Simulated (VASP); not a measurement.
# ScHg (P4/mmm) in VASP: a series of runs

Runs on ScHg. Level: PBEsol. Tasks: single point.

Everything below comes from runs of VASP 6.6.1. Logs are shortened: lines on timing, memory, paths and dates and some standing lists are left out, and cuts for length are marked.

### Step 1. The cell of the first run

The structure is tetragonal, space group P4/mmm (No. 123). The conventional cell has a = 3.410 Å, b = 3.410 Å, c = 3.480 Å, α = 90.00°, β = 90.00°, γ = 90.00°. Sc (site symmetry 4/mmm) has 8 Hg at 2.97 Å and 6 Sc at 3.41 to 3.48 Å within 3.9 Å. Hg (site symmetry 4/mmm) has 8 Sc at 2.97 Å and 6 Hg at 3.41 to 3.48 Å within 3.9 Å.

### Step 2. Single point, PBEsol (equal xx and yy strain of -2 %)

File INCAR:

```
ALGO = Normal
EDIFF = 1E-6
ENCUT = 520
GGA = PS
ISIF = 2
ISMEAR = -1
LASPH = True
LCHARG = False
LREAL = False
LWAVE = False
NBANDS = 18
NELM = 80
PREC = Accurate
SIGMA = 0.08
```

File KPOINTS:

```
k-points
0
Gamma
  12 12 12
```

File POSCAR:

```
ScHg
1.0
    3.4104000000      0.0000000000      0.0000000000
    0.0000000000      3.4104000000      0.0000000000
    0.0000000000      0.0000000000      3.4800000000
Sc Hg
1 1
Direct
    0.5000000000      0.5000000000      0.5000000000
    0.0000000000      0.0000000000      0.0000000000
```

Potentials or basis: VASP PAW PBE potentials, release 64 (Sc_sv, Hg).

On the command line:

```bash
$ cat potpaw_PBE.64/Sc_sv/POTCAR potpaw_PBE.64/Hg/POTCAR > POTCAR
$ mpirun -np 1 vasp_std > vasp.out
```

OUTCAR:

```text
EDIFF = 1E-6
   ENCUT = 520
   GGA = PS
   ISIF = 2
   ISMEAR = -1
   LASPH = True
   LREAL = False
   NELM = 80
   PREC = Accurate

 ion  position               nearest neighbor table
   1  0.500  0.500  0.500-   2 2.97   2 2.97   2 2.97   2 2.97   2 2.97   2 2.97   2 2.97   2 2.97

   2  0.000  0.000  0.000-   1 2.97   1 2.97   1 2.97   1 2.97   1 2.97   1 2.97   1 2.97   1 2.97

  LATTYP: Found a simple tetragonal cell.
 ALAT       =     3.4104000000
 C/A-ratio  =     1.0204081633

  Lattice vectors:

 A1 = (   3.4104000000,   0.0000000000,   0.0000000000)
 A2 = (   0.0000000000,   3.4104000000,   0.0000000000)
 A3 = (   0.0000000000,   0.0000000000,   3.4800000000)

Analysis of symmetry for initial positions (statically):
=====================================================================
 Subroutine PRICEL returns:
 Original cell was already a primitive cell.

 Routine SETGRP: Setting up the symmetry group for a
 simple tetragonal supercell.

 Subroutine GETGRP returns: Found 16 space group operations
 (whereof 16 operations were pure point group operations)
 out of a pool of 16 trial point group operations.

The static configuration has the point symmetry D_4h.

Analysis of symmetry for dynamics (positions and initial velocities):
=====================================================================
 Subroutine PRICEL returns:
 Original cell was already a primitive cell.

 Routine SETGRP: Setting up the symmetry group for a
 simple tetragonal supercell.

 Subroutine GETGRP returns: Found 16 space group operations
 (whereof 16 operations were pure point group operations)
 out of a pool of 16 trial point group operations.

The dynamic configuration has the point symmetry D_4h.

 Subroutine INISYM returns: Found 16 space group operations
 (whereof 16 operations are pure point group operations),
 and found     1 'primitive' translations

----------------------------------------------------------------------------------------

                                     Primitive cell

  volume of cell :      40.4753

  direct lattice vectors                    reciprocal lattice vectors
     3.410400000  0.000000000  0.000000000     0.293220737  0.000000000  0.000000000
     0.000000000  3.410400000  0.000000000     0.000000000  0.293220737  0.000000000
[... 79 lines left out ...]
   ISPIN  =      1    spin polarized calculation?
   LNONCOLLINEAR =      F non collinear calculations
   LSORBIT =      F    spin-orbit coupling
   LASPH  =      T    aspherical Exc in radial PAW
   ENCUT  =  520.0 eV  38.22 Ry    6.18 a.u.   6.34  6.34  6.47*2*pi/ulx,y,z
   NELM   =     80;   NELMIN=  2; NELMDL= -5     # of ELM steps
   EDIFF  = 0.1E-05   stopping-criterion for ELM
   LREAL  =      F    real-space projection
   EDIFFG = 0.1E-04   stopping-criterion for IOM
   NSW    =      0    number of steps for IOM
   IBRION =     -1    ionic relax: 0-MD 1-quasi-New 2-CG
   NFREE  =      0    steps in history (QN), initial steepest desc. (CG)
   ISIF   =      2    stress and relaxation
   ISYM   =      2    0-nonsym 1-usesym 2-fastsym
   POTIM  = 0.5000    time-step for ionic-motion
   TEBEG  =    0.0;   TEEND  =   0.0 temperature during run
   PSTRESS=    0.0 pullay stress
   NELECT =      23.0000    total number of electrons
   NUPDOWN=      -1.0000    fix difference up-down
   EMIN   =  10.00;   EMAX   =-10.00  energy-range for DOS
   EFERMI =   0.00;   METHOD = LEGACY
   ISMEAR =    -1;   SIGMA  =   0.08  broadening in eV -4-tet -1-fermi 0-gaus
   EFERMI_NEDOS =   21; number of points for ismear=-14 and -15
   IALGO  =     38    algorithm
   IMIX   =      4    mixing-type and parameters
     AMIX     =   0.40;   BMIX     =  1.00
     AMIX_MAG =   1.60;   BMIX_MAG =  1.00
  volume/ion in A,a.u.               =      20.24       136.57
  Fermi-wavevector in a.u.,A,eV,Ry     =   1.355983  2.562436 25.016884  1.838689
  Thomas-Fermi vector in A             =   2.483024
   LORBIT       =      0    0 simple, 1 ext, 2 COOP (PROOUT), +10 PAW based schemes
   GGA     = PS    functional components
   LHFCALC =     F    Hartree Fock is set to
   AEXX    =    0.0000 exact exchange contribution
   IVDW    =     0    specifies the selected vdW correction
   LEPSILON=     F    determine dielectric tensor
   LRPA    =     F    only Hartree local field effects (RPA)
 non-spin polarized calculation
  energy-cutoff  :      520.00
  volume of cell :       40.48
 maximum number of plane-waves:      1106
 NGX is ok and might be reduce to    28
   NGX = 13   NGY = 13   NGZ = 13

 number of electron      22.9999998 magnetization

 Free energy of the ion-electron system (eV)
  ---------------------------------------------------
  ext. energy  EPLUGINS =         0.00000000
  ---------------------------------------------------
  free energy    TOTEN  =        -8.26471123 eV

  energy without entropy =       -8.21961409  energy(sigma->0) =       -8.24216266

 E-fermi :   4.7480     XC(G=0): -11.3801

 val. band max:        4.7462107285   @ k =   0.0833   0.0000   0.5000
 cond. band min:       4.7536271776   @ k =   0.5000   0.5000   0.4167
 fundamental gap:      0.0074164490
 Fermi energy:         4.7480492110

 k-point     1 :       0.0000    0.0000    0.0000
  band No.  band energies     occupation
      1     -45.0043      2.00000
      2     -23.6804      2.00000
      3     -23.6607      2.00000
      4     -23.6607      2.00000
      5      -4.1199      2.00000
      6      -3.4486      2.00000
[... 481 lines left out ...]
      5      -3.3095      2.00000
      6      -3.2038      2.00000
[... 10 lines left out ...]
     17       9.7560      0.00000
     18      12.1925      0.00000

 [... further k-points ...]

------------------------ aborting loop because EDIFF is reached ----------------------------------------

  FORCE on cell =-STRESS in cart. coord.  units (eV):
  Direction    XX          YY          ZZ          XY          YZ          ZX
  --------------------------------------------------------------------------------------
  -------------------------------------------------------------------------------------
  Total        0.8057723      0.8057723      0.6265599      0.0000000      0.0000000      0.0000000
  in kB       31.8957645     31.8957645     24.8018053      0.0000000      0.0000000      0.0000000
  external PRESSURE =      29.5311114 kB  Pullay stress =       0.0000000 kB

 VOLUME and BASIS-vectors are now :
 -----------------------------------------------------------------------------
  energy-cutoff  :      520.00
  volume of cell :       40.48
      direct lattice vectors                 reciprocal lattice vectors
     3.410400000  0.000000000  0.000000000     0.293220737  0.000000000  0.000000000
     0.000000000  3.410400000  0.000000000     0.000000000  0.293220737  0.000000000
     0.000000000  0.000000000  3.480000000     0.000000000  0.000000000  0.287356322

 POSITION                                       TOTAL-FORCE (eV/Angst)
 -----------------------------------------------------------------------------------
      1.70520      1.70520      1.74000         0.000000      0.000000      0.000000
      0.00000      0.00000      0.00000         0.000000      0.000000      0.000000
 -----------------------------------------------------------------------------------
    total drift:                                0.000000      0.000000      0.000000

  FREE ENERGIE OF THE ION-ELECTRON SYSTEM (eV)
  ---------------------------------------------------
  free  energy   TOTEN  =        -8.2647112278 eV

  energy  without entropy=       -8.2196140932  energy(sigma->0) =       -8.24216266
```

OSZICAR:

```text
N       E                     dE             d eps       ncg     rms          rms(c)
DAV:   1     0.248536828769E+03    0.24854E+03   -0.11933E+04  7160   0.134E+03
DAV:   2     0.167120067278E+01   -0.24687E+03   -0.24085E+03  7112   0.416E+02
DAV:   3    -0.915691313447E+01   -0.10828E+02   -0.10585E+02  9168   0.105E+02
DAV:   4    -0.933613735391E+01   -0.17922E+00   -0.17841E+00  9610   0.135E+01
DAV:   5    -0.933832006626E+01   -0.21827E-02   -0.21826E-02  9140   0.131E+00    0.781E+00
DAV:   6    -0.837140293978E+01    0.96692E+00   -0.20564E+00  9204   0.166E+01    0.318E+00
DAV:   7    -0.827368497864E+01    0.97718E-01   -0.32627E-01  9300   0.569E+00    0.185E+00
DAV:   8    -0.826537635990E+01    0.83086E-02   -0.17124E-02  9106   0.158E+00    0.384E-01
DAV:   9    -0.826473939827E+01    0.63696E-03   -0.30280E-03  9804   0.566E-01    0.622E-02
DAV:  10    -0.826471461632E+01    0.24782E-04   -0.60228E-04  9188   0.287E-01    0.376E-02
DAV:  11    -0.826471178608E+01    0.28302E-05   -0.77453E-05  9148   0.108E-01    0.122E-02
DAV:  12    -0.826471122781E+01    0.55827E-06   -0.22984E-06  7210   0.183E-02
   1 F= -.82647112E+01 E0= -.82421627E+01  d E =-.450971E-01
```

It took 96 s on 1 thread of Intel Xeon Platinum 8259CL at 2.50GHz (Skylake/Cascade Lake), shared host; peak memory 0.28 GiB.

What came out:

```yaml
Free_energy: -8.2647 eV
Pressure: 3.0 GPa
Band_gap_on_the_k_mesh: zero (an odd number of electrons rules out a gap without spin polarisation)
```

Caveat: the cell differs from its parent crystal (equal xx and yy strain of -2 %); the PAW data sets were made with another functional, which shifts forces and pressure a little; spin-orbit coupling is left out, which moves the levels of the heavy elements.

### Step 3. Single point, PBEsol (equal xx and yy strain of -1 %)

File INCAR:

```
SYSTEM = ScHg
  ALGO = Normal
  EDIFF = 1E-6
  ENCUT = 520
  GGA = PS
  ISIF = 2
  ISMEAR = -1
  LASPH = .TRUE.
  LCHARG = .FALSE.
  LREAL = .FALSE.
  LWAVE = .FALSE.
  NBANDS = 18
  NELM = 100
  PREC = Accurate
  SIGMA = 0.08
```

File KPOINTS:

```
k-points
0
G
  12 12 12
  0 0 0
```

File POSCAR:

```
ScHg
1.0
    3.4452000000      0.0000000000      0.0000000000
    0.0000000000      3.4452000000      0.0000000000
    0.0000000000      0.0000000000      3.4800000000
Sc Hg
1 1
Direct
    0.5000000000      0.5000000000      0.5000000000
    0.0000000000      0.0000000000      0.0000000000
```

Potentials or basis: VASP PAW PBE potentials, release 64 (Sc_sv, Hg).

On the command line:

```bash
$ cat potpaw_PBE.64/Sc_sv/POTCAR potpaw_PBE.64/Hg/POTCAR > POTCAR
$ mpirun -np 1 vasp_std > vasp.out
```

OUTCAR:

```text
SYSTEM = ScHg
   EDIFF = 1E-6
   ENCUT = 520
   GGA = PS
   ISIF = 2
   ISMEAR = -1
   LASPH = .TRUE.
   LREAL = .FALSE.
   NELM = 100
   PREC = Accurate

 ion  position               nearest neighbor table
   1  0.500  0.500  0.500-   2 2.99   2 2.99   2 2.99   2 2.99   2 2.99   2 2.99   2 2.99   2 2.99

   2  0.000  0.000  0.000-   1 2.99   1 2.99   1 2.99   1 2.99   1 2.99   1 2.99   1 2.99   1 2.99

  LATTYP: Found a simple tetragonal cell.
 ALAT       =     3.4452000000
 C/A-ratio  =     1.0101010101

  Lattice vectors:

 A1 = (   3.4452000000,   0.0000000000,   0.0000000000)
 A2 = (   0.0000000000,   3.4452000000,   0.0000000000)
 A3 = (   0.0000000000,   0.0000000000,   3.4800000000)

Analysis of symmetry for initial positions (statically):
=====================================================================
 Subroutine PRICEL returns:
 Original cell was already a primitive cell.

 Routine SETGRP: Setting up the symmetry group for a
 simple tetragonal supercell.

 Subroutine GETGRP returns: Found 16 space group operations
 (whereof 16 operations were pure point group operations)
 out of a pool of 16 trial point group operations.

The static configuration has the point symmetry D_4h.

Analysis of symmetry for dynamics (positions and initial velocities):
=====================================================================
 Subroutine PRICEL returns:
 Original cell was already a primitive cell.

 Routine SETGRP: Setting up the symmetry group for a
 simple tetragonal supercell.

 Subroutine GETGRP returns: Found 16 space group operations
 (whereof 16 operations were pure point group operations)
 out of a pool of 16 trial point group operations.

The dynamic configuration has the point symmetry D_4h.

 Subroutine INISYM returns: Found 16 space group operations
 (whereof 16 operations are pure point group operations),
[... 110 lines left out ...]
   EFERMI =   0.00;   METHOD = LEGACY
   ISMEAR =    -1;   SIGMA  =   0.08  broadening in eV -4-tet -1-fermi 0-gaus
   EFERMI_NEDOS =   21; number of points for ismear=-14 and -15
   IALGO  =     38    algorithm
   IMIX   =      4    mixing-type and parameters
     AMIX     =   0.40;   BMIX     =  1.00
     AMIX_MAG =   1.60;   BMIX_MAG =  1.00
  volume/ion in A,a.u.               =      20.65       139.37
  Fermi-wavevector in a.u.,A,eV,Ry     =   1.346836  2.545151 24.680524  1.813967
  Thomas-Fermi vector in A             =   2.474636
   LORBIT       =      0    0 simple, 1 ext, 2 COOP (PROOUT), +10 PAW based schemes
   GGA     = PS    functional components
   LHFCALC =     F    Hartree Fock is set to
   AEXX    =    0.0000 exact exchange contribution
   IVDW    =     0    specifies the selected vdW correction
   LEPSILON=     F    determine dielectric tensor
   LRPA    =     F    only Hartree local field effects (RPA)
 non-spin polarized calculation
  energy-cutoff  :      520.00
  volume of cell :       41.31
 maximum number of plane-waves:      1141
 NGX is ok and might be reduce to    28
   NGX = 13   NGY = 13   NGZ = 13

 number of electron      22.9999994 magnetization

 Free energy of the ion-electron system (eV)
  ---------------------------------------------------
  ext. energy  EPLUGINS =         0.00000000
  ---------------------------------------------------
  free energy    TOTEN  =        -8.27639879 eV

  energy without entropy =       -8.23124809  energy(sigma->0) =       -8.25382344

 E-fermi :   4.5868     XC(G=0): -11.2779

 val. band max:        4.5833488303   @ k =   0.5000   0.2500   0.1667
 cond. band min:       4.5884786446   @ k =   0.2500   0.1667   0.4167
 fundamental gap:      0.0051298143
 Fermi energy:         4.5868280654

 k-point     1 :       0.0000    0.0000    0.0000
  band No.  band energies     occupation
      1     -45.2234      2.00000
      2     -23.8913      2.00000
      3     -23.8819      2.00000
      4     -23.8819      2.00000
      5      -4.1612      2.00000
      6      -3.5094      2.00000
[... 481 lines left out ...]
      5      -3.3853      2.00000
      6      -3.2965      2.00000
[... 10 lines left out ...]
     17       9.4301      0.00000
     18      11.7915      0.00000

 [... further k-points ...]

------------------------ aborting loop because EDIFF is reached ----------------------------------------

  FORCE on cell =-STRESS in cart. coord.  units (eV):
  Direction    XX          YY          ZZ          XY          YZ          ZX
  --------------------------------------------------------------------------------------
  -------------------------------------------------------------------------------------
  Total        0.2846783      0.2846783      0.1924863      0.0000000      0.0000000      0.0000000
  in kB       11.0422323     11.0422323      7.4662473      0.0000000      0.0000000      0.0000000
  external PRESSURE =       9.8502373 kB  Pullay stress =       0.0000000 kB

 VOLUME and BASIS-vectors are now :
 -----------------------------------------------------------------------------
  energy-cutoff  :      520.00
  volume of cell :       41.31
      direct lattice vectors                 reciprocal lattice vectors
     3.445200000  0.000000000  0.000000000     0.290258911  0.000000000  0.000000000
     0.000000000  3.445200000  0.000000000     0.000000000  0.290258911  0.000000000
     0.000000000  0.000000000  3.480000000     0.000000000  0.000000000  0.287356322

 POSITION                                       TOTAL-FORCE (eV/Angst)
 -----------------------------------------------------------------------------------
      1.72260      1.72260      1.74000         0.000000      0.000000      0.000000
      0.00000      0.00000      0.00000         0.000000      0.000000      0.000000
 -----------------------------------------------------------------------------------
    total drift:                                0.000000      0.000000      0.000000

  FREE ENERGIE OF THE ION-ELECTRON SYSTEM (eV)
  ---------------------------------------------------
  free  energy   TOTEN  =        -8.2763987920 eV

  energy  without entropy=       -8.2312480905  energy(sigma->0) =       -8.25382344
```

OSZICAR:

```text
N       E                     dE             d eps       ncg     rms          rms(c)
DAV:   1     0.246700524608E+03    0.24670E+03   -0.11937E+04  7120   0.134E+03
DAV:   2     0.143097554792E+01   -0.24527E+03   -0.23957E+03  7248   0.413E+02
DAV:   3    -0.919177880059E+01   -0.10623E+02   -0.10341E+02  9252   0.103E+02
DAV:   4    -0.937156695148E+01   -0.17979E+00   -0.17896E+00  9482   0.133E+01
DAV:   5    -0.937398682230E+01   -0.24199E-02   -0.24197E-02  9328   0.136E+00    0.757E+00
DAV:   6    -0.838191937410E+01    0.99207E+00   -0.21397E+00  9206   0.167E+01    0.304E+00
DAV:   7    -0.828537556026E+01    0.96544E-01   -0.32483E-01  9294   0.562E+00    0.183E+00
DAV:   8    -0.827716590966E+01    0.82097E-02   -0.16661E-02  9130   0.156E+00    0.414E-01
DAV:   9    -0.827644144144E+01    0.72447E-03   -0.34364E-03  9794   0.590E-01    0.677E-02
DAV:  10    -0.827640399839E+01    0.37443E-04   -0.73909E-04  9198   0.311E-01    0.383E-02
DAV:  11    -0.827639949205E+01    0.45063E-05   -0.92010E-05  9122   0.116E-01    0.135E-02
DAV:  12    -0.827639879198E+01    0.70007E-06   -0.26692E-06  7554   0.194E-02
   1 F= -.82763988E+01 E0= -.82538234E+01  d E =-.451507E-01
```

Wall time 1.7 min (1 thread of Intel Xeon Platinum 8259CL at 2.50GHz (Skylake/Cascade Lake), shared host); peak memory 0.28 GiB.

What came out:

```yaml
Free_energy: -8.2764 eV
Pressure: 1.0 GPa
Band_gap_on_the_k_mesh: zero (an odd number of electrons rules out a gap without spin polarisation)
```

Levels at points of the mesh, in eV from the Fermi level:
| k point | band 10 | band 11 | band 12 | band 13 | band 14 | band 15 |
| --- | --- | --- | --- | --- | --- | --- |
| (0.00, 0.00, 0.00) | -7.19 | 0.33 | 0.35 | 2.55 | 2.55 | 2.57 |
| (0.50, 0.00, 0.00) | -5.05 | -3.94 | -0.02 | 0.75 | 0.85 | 2.32 |
| (0.50, 0.50, 0.00) | -4.05 | -0.98 | -0.98 | 0.66 | 2.11 | 2.11 |
| (0.00, 0.00, 0.50) | -5.15 | -3.97 | -0.05 | 0.85 | 0.85 | 2.35 |
| (0.50, 0.00, 0.50) | -4.13 | -1.05 | -1.02 | 0.59 | 2.13 | 2.16 |
| (0.50, 0.50, 0.50) | -1.85 | -1.84 | -1.84 | -0.82 | 3.09 | 3.13 |

Caveat: the cell differs from its parent crystal (equal xx and yy strain of -1 %); the PAW data sets were made with another functional, which shifts forces and pressure a little; spin-orbit coupling is left out, which moves the levels of the heavy elements.
